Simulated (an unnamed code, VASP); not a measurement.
# EuS: VASP beside the unnamed code

Wanted: the spread between two codes on one cell, functional and k mesh. The cell is taken from a series of VASP runs on this material, whose earlier steps may have relaxed, scaled or displaced it; both programs get it as it stands.

Program: the unnamed code. Level of theory: plane waves, with VASP 6.6.1 beside it; relaxation of cell and atoms at PBEsol with D3(BJ). Results are calculated unless marked as measured.

### Step 1. The starting structure

It takes space group Fm-3m (No. 225, cubic). The conventional cell has a = 5.633 Å, b = 5.633 Å, c = 5.633 Å, α = 90.00°, β = 90.00°, γ = 90.00°. Eu has 6 S at 2.82 Å nearest. S has 6 Eu at 2.82 Å nearest. Farther neighbours and most contacts between anions are not listed.

As a file:

```cif
data_structure
_symmetry_space_group_name_H-M 'Fm-3m'
_symmetry_Int_Tables_number 225
_cell_length_a 5.6326
_cell_length_b 5.6326
_cell_length_c 5.6326
_cell_angle_alpha 90.000
_cell_angle_beta 90.000
_cell_angle_gamma 90.000
_cell_volume 178.70
loop_
_atom_site_label
_atom_site_type_symbol
_atom_site_symmetry_multiplicity
_atom_site_Wyckoff_symbol
_atom_site_fract_x
_atom_site_fract_y
_atom_site_fract_z
_atom_site_occupancy
Eu1 Eu 4 a 0.00000 0.00000 0.00000 1
S1 S 4 b 0.50000 0.00000 0.00000 1
```

### Step 2. VASP: relaxation of cell and atoms, PBEsol with D3(BJ)

The relaxed volume is the usual yardstick between codes: its relative difference is about their pressure difference at one cell divided by the bulk modulus.

Lines of VASP's logs that name or quote its potential files are left out.

INCAR

```
SYSTEM = EuS
PREC = Accurate
ENCUT = 450
EDIFF = 1E-06
NELM = 150
ISMEAR = 0
SIGMA = 0.05
LREAL = .FALSE.
ALGO = Normal
GGA = PS
IVDW = 12
NBANDS = 23
ISPIN = 2
MAGMOM = 7 0
LASPH = .TRUE.
LMAXMIX = 6
AMIX = 0.2
BMIX = 1E-04
AMIX_MAG = 0.8
BMIX_MAG = 1E-04
LORBIT = 11
LWAVE = .FALSE.
LCHARG = .FALSE.
KPAR = 4
IBRION = 2
NSW = 50
ISIF = 3
EDIFFG = -0.006
```

POSCAR

```
EuS
1.0
    0.0000000000      2.8163041052      2.8163041052
    2.8163041052      0.0000000000      2.8163041052
    2.8163041052      2.8163041052      0.0000000000
Eu S
1 1
Direct
    0.0000000000      0.0000000000      0.0000000000
    0.5000000000      0.5000000000      0.5000000000
```

KPOINTS

```
Automatic mesh
0
Gamma
10 10 10
0 0 0
```

The projector-augmented-wave data sets are Eu and S (PBE family, release 64).

The run is started by

```console
> mpirun -np 4 vasp_std
```

Numbers of over 12 decimals in the logs are rounded to 6 here.

What it wrote:

```text
[banner, memory and clock lines left out]
running    4 mpi-ranks, on    1 nodes
 distrk:  each k-point on    1 cores,    4 groups
 distr:  one band on    1 cores,    1 groups

 POSCAR found type information on POSCAR EuS
 POSCAR found :  2 types and       2 ions
|                                                                             |
|               ----> ADVICE to this user running VASP <----                  |
|                                                                             |
|     You enforced a specific xc type in the INCAR file but a different       |
|     [... a line on the potential file left out ...]
|     I HOPE YOU KNOW WHAT YOU ARE DOING!                                     |
|                                                                             |

 LDA part: xc-table for (Slater+PW92), standard interpolation
 POSCAR, INCAR and KPOINTS ok, starting setup
 FFT: planning ... GRIDC
 FFT: planning ... GRID_SOFT
 FFT: planning ... GRID
 WAVECAR not read
 entering main loop
       N       E                     dE             d eps       ncg     rms          rms(c)
DAV:   1     0.124287959806E+03    0.12429E+03   -0.79257E+03  6080   0.381E+03
DAV:   2    -0.108370376596E+01   -0.12537E+03   -0.11152E+03  6035   0.357E+02
DAV:   3    -0.159423550894E+02   -0.14859E+02   -0.14525E+02  6134   0.914E+01
DAV:   4    -0.181651303946E+02   -0.22228E+01   -0.21999E+01  8232   0.201E+01
DAV:   5    -0.182313690581E+02   -0.66239E-01   -0.66190E-01  6818   0.523E+00    0.345E+01
DAV:   6    -0.205630343213E+02   -0.23317E+01   -0.13792E+00  5980   0.191E+01    0.232E+01
DAV:   7    -0.205854957640E+02   -0.22461E-01   -0.11232E+00  6441   0.162E+01    0.164E+01
DAV:   8    -0.205649796065E+02    0.20516E-01   -0.13793E-01  7444   0.566E+00    0.127E+01
DAV:   9    -0.205700985438E+02   -0.51189E-02   -0.48646E-02  7356   0.241E+00    0.126E+00
DAV:  10    -0.205643538253E+02    0.57447E-02   -0.14402E-02  6526   0.110E+00    0.115E+00
DAV:  11    -0.205633848086E+02    0.96902E-03   -0.39906E-03  7266   0.549E-01    0.524E-01
DAV:  12    -0.205633091102E+02    0.75698E-04   -0.53750E-04  6790   0.267E-01    0.342E-01
DAV:  13    -0.205632512784E+02    0.57832E-04   -0.46676E-04  7577   0.333E-01    0.156E-01
DAV:  14    -0.205632457556E+02    0.55229E-05   -0.23541E-04  6770   0.215E-01    0.636E-02
DAV:  15    -0.205632410295E+02    0.47261E-05   -0.21890E-05  7339   0.620E-02    0.420E-02
DAV:  16    -0.205632414340E+02   -0.40455E-06   -0.13541E-06  5517   0.110E-02
   1 F= -.21366469E+02 E0= -.21365515E+02  d E =-.213665E+02  mag=     6.8757
[...]
2 F= -.21366631E+02 E0= -.21365706E+02  d E =-.162646E-03  mag=     6.8671
[...]
3 F= -.21366668E+02 E0= -.21365732E+02  d E =-.199181E-03  mag=     6.8697
[...]
4 F= -.21366661E+02 E0= -.21365729E+02  d E =-.192326E-03  mag=     6.8687
 curvature:  -0.19 expect dE=-0.138E-04 dE for cont linesearch -0.138E-04
 ZBRENT: bisectioning
 opt :   0.9127  next Energy=   -21.366679 (dE=-0.210E-03)
 bond charge predicted
       N       E                     dE             d eps       ncg     rms          rms(c)
DAV:   1    -0.205587946075E+02    0.12916E-03   -0.19705E-03  5885   0.540E-01    0.255E-01
DAV:   2    -0.205585490114E+02    0.24560E-03   -0.38965E-03  5112   0.101E+00    0.248E-01
DAV:   3    -0.205584413828E+02    0.10763E-03   -0.57550E-04  5187   0.401E-01    0.585E-02
DAV:   4    -0.205584354623E+02    0.59204E-05   -0.19853E-05  7833   0.310E-02    0.345E-02
DAV:   5    -0.205584334657E+02    0.19967E-05   -0.34698E-06  6667   0.961E-03    0.235E-02
DAV:   6    -0.205584325692E+02    0.89650E-06   -0.30934E-06  4978   0.937E-03
   5 F= -.21366648E+02 E0= -.21365719E+02  d E =-.179558E-03  mag=     6.8678
 curvature:  -0.25 expect dE=-0.947E-07 dE for cont linesearch -0.947E-07
 trial: gam=-0.02495 g(F)=  0.151E-61 g(S)=  0.384E-06 ort = 0.150E-04 (trialstep = 0.983E+00)
 search vector abs. value=  0.352E-09
 reached required accuracy - stopping structural energy minimisation
```

Parts of OUTCAR (step 2):

```text
ion  position               nearest neighbor table
   1  0.000  0.000  0.000-   2 2.82   2 2.82   2 2.82   2 2.82   2 2.82   2 2.82
   2  0.500  0.500  0.500-   1 2.82   1 2.82   1 2.82   1 2.82   1 2.82   1 2.82

  LATTYP: Found a face centered cubic cell.
 ALAT       =     5.6326082104

 Subroutine GETGRP returns: Found 48 space group operations
 (whereof 48 operations were pure point group operations)

The static configuration has the point symmetry O_h .

 Found     47 irreducible k-points:

   k-points           NKPTS =     47   k-points in BZ     NKDIM =     47   number of bands    NBANDS=     23

   dimension x,y,z NGX =    28 NGY =   28 NGZ =   28
   dimension x,y,z NGXF=    56 NGYF=   56 NGZF=   56

   ENCUT  =  450.0 eV  33.07 Ry    5.75 a.u.   6.89  6.89  6.89*2*pi/ulx,y,z

   NELECT =      23.0000    total number of electrons

 k-points in reciprocal lattice and weights: Automatic mesh
   0.00000000  0.00000000  0.00000000       0.001
   0.10000000  0.00000000  0.00000000       0.008
   0.20000000  0.00000000  0.00000000       0.008
   0.30000000  0.00000000  0.00000000       0.008
   0.40000000  0.00000000  0.00000000       0.008
   0.50000000  0.00000000  0.00000000       0.004
   0.10000000  0.10000000  0.00000000       0.006
   0.20000000  0.10000000  0.00000000       0.024
   0.30000000  0.10000000  0.00000000       0.024
[...]
-0.30000000  0.40000000  0.20000000       0.024
  -0.30000000  0.50000000  0.20000000       0.012

 Edisp (eV)   -0.80774

 average (electrostatic) potential at core
       1 -37.5280       2 -86.7963

 E-fermi :   5.1472

 spin component 1
 k-point     1 :       0.0000    0.0000    0.0000
  band No.  band energies     occupation
    ...
      8       2.3745      1.00000
      9       4.6779      1.00000
     10       4.9045      1.00000
     11       4.9045      1.00000
     12       4.9045      1.00000
     13       5.4151      0.00000
     14       5.4151      0.00000
     15       5.4151      0.00000
     16       6.0809      0.00000
     17       6.0809      0.00000
    ...

 k-point     2 :       0.1000    0.0000    0.0000
  band No.  band energies     occupation
    ...
      8       2.1958      1.00000
      9       4.6617      1.00000
     10       4.8698      1.00000
     11       4.8698      1.00000
     12       4.9050      1.00000
     13       5.1617      0.34060
     14       5.2169      0.02427
     15       5.2169      0.02427
     16       6.3144      0.00000
     17       6.3414      0.00000
    ...

 k-point     3 :       0.2000    0.0000    0.0000
  band No.  band energies     occupation
    ...
     11       4.8061      1.00000
     12       4.9066      1.00000
     13       4.9718      1.00000
     14       5.0033      0.99998
     15       5.0033      0.99998
     16       6.6237      0.00000
     17       6.9492      0.00000
     18       6.9492      0.00000
     19       8.8336      0.00000
     20       8.8802      0.00000
    ...

 k-point     4 :       0.3000    0.0000    0.0000
  band No.  band energies     occupation
    ...
     11       4.7547      1.00000
     12       4.8948      1.00000
     13       4.8948      1.00000
     14       4.9086      1.00000
     15       4.9090      1.00000
     16       7.0904      0.00000
     17       7.8176      0.00000
     18       7.8176      0.00000
     19       9.8938      0.00000
     20      10.3814      0.00000
    ...

 k-point     5 :       0.4000    0.0000    0.0000
  band No.  band energies     occupation
    ...
     11       4.7248      1.00000
     12       4.8480      1.00000
     13       4.8480      1.00000
     14       4.8949      1.00000
     15       4.9101      1.00000
     16       7.8143      0.00000
     17       8.8004      0.00000
     18       8.8004      0.00000
     19       9.8217      0.00000
     20      11.8656      0.00000
    ...

 k-point     6 :       0.5000    0.0000    0.0000
  band No.  band energies     occupation
    ...
     11       4.7150      1.00000
     12       4.8347      1.00000
     13       4.8347      1.00000
     14       4.8942      1.00000
     15       4.9107      1.00000
     16       8.6441      0.00000
     17       9.0041      0.00000
     18       9.3556      0.00000
     19       9.3556      0.00000
     20      12.5846      0.00000
    ...

 Edisp (eV)   -0.80822

  Total      -0.00230    -0.00230    -0.00230    -0.00000    -0.00000    -0.00000
  in kB      -0.08310    -0.08310    -0.08310    -0.00000    -0.00000    -0.00000
  external pressure =       -0.08 kB  Pullay stress =        0.00 kB

  energy-cutoff  :      450.00
  volume of cell :       44.41
      direct lattice vectors                 reciprocal lattice vectors
    -0.000000000  2.810727064  2.810727064    -0.177889916  0.177889916  0.177889916
     2.810727064  0.000000000  2.810727064     0.177889916 -0.177889916  0.177889916
     2.810727064  2.810727064  0.000000000     0.177889916  0.177889916 -0.177889916

 POSITION                                       TOTAL-FORCE (eV/Angst)
 -----------------------------------------------------------------------------------
     -0.00000      0.00000      0.00000         0.000000      0.000000     -0.000000
      2.81073      2.81073      2.81073         0.000000     -0.000000      0.000000
 -----------------------------------------------------------------------------------
    total drift:                                0.000000      0.000000      0.000000

  FREE ENERGIE OF THE ION-ELECTRON SYSTEM (eV)
  ---------------------------------------------------
  free  energy   TOTEN  =       -21.3666483190 eV

  energy  without entropy=      -21.3647900978  energy(sigma->0) =      -21.36571921

 reached required accuracy - stopping structural energy minimisation

 total charge
# of ion       s       p       d       f       tot
--------------------------------------------------
    1        2.032   5.732   0.451   6.555  14.770
    2        1.315   2.453   0.000   0.000   3.767
--------------------------------------------------
tot          3.347   8.185   0.451   6.555  18.537

 magnetization (x)
# of ion       s       p       d       f       tot
--------------------------------------------------
    1       -0.011  -0.097   0.112   6.502   6.507
    2       -0.009  -0.072   0.000   0.000  -0.081
--------------------------------------------------
tot         -0.020  -0.169   0.112   6.502   6.426

[... 6 further parts left out ...]
```

The cell holds one magnetic atom, so no antiferromagnetic order fits into it. Without U or exact exchange, f electrons of an open shell come out too delocalised.

(Part 1 of 2 ends here.)

[Lines on the potential files, build, host, timing and source positions are cut from VASP's logs without a mark.]

[Logs are printed without paths, hosts, clocks, repeated set-up lines and the standing remarks that a program may print on its own settings, such as how far it seeks lower states.]

[Hosts, paths, dates, database ids (printed as entryN), source tags and the programs' standing remarks are cut or masked in the printed files.]
